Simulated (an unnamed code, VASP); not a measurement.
# Two plane-wave programs on TlBi2

```
Tl Bi
1.0
     5.52145    0.00000    0.00000
    -2.76072    4.78171    0.00000
     0.00000    0.00000    3.29173
Tl Bi
1 2
Direct
  0.00000 0.00000 0.00000
  0.66667 0.33333 0.50000
  0.33333 0.66667 0.50000
```

Alike in both runs: functional PBEsol; dispersion D3(BJ); k mesh 6 × 6 × 8; no spin polarisation.

The unnamed code relaxed the structure, and its values are those at the end. VASP's run is a single point on that final structure, the one shown.

```csv
,VASP,unnamed code
version,VASP 6.6.1,unnamed code
potentials or method,"VASP PAW PBE potentials, release 64 (Tl_d, Bi_d)","plane waves, PAW"
plane-wave cutoff (eV),520,420
occupations,"methfessel-paxton of order 1, width 0.15 eV","cold, width 0.15 eV"
valence electrons in the cell,43,43
```

VASP gave:

- pressure (GPa): -0.1

Problem. Which values does the unnamed code return?

Solution. Pressure (GPa): 0.0.

VASP's potentials were made for PBE, not for PBEsol.

Spin-orbit coupling is off throughout.
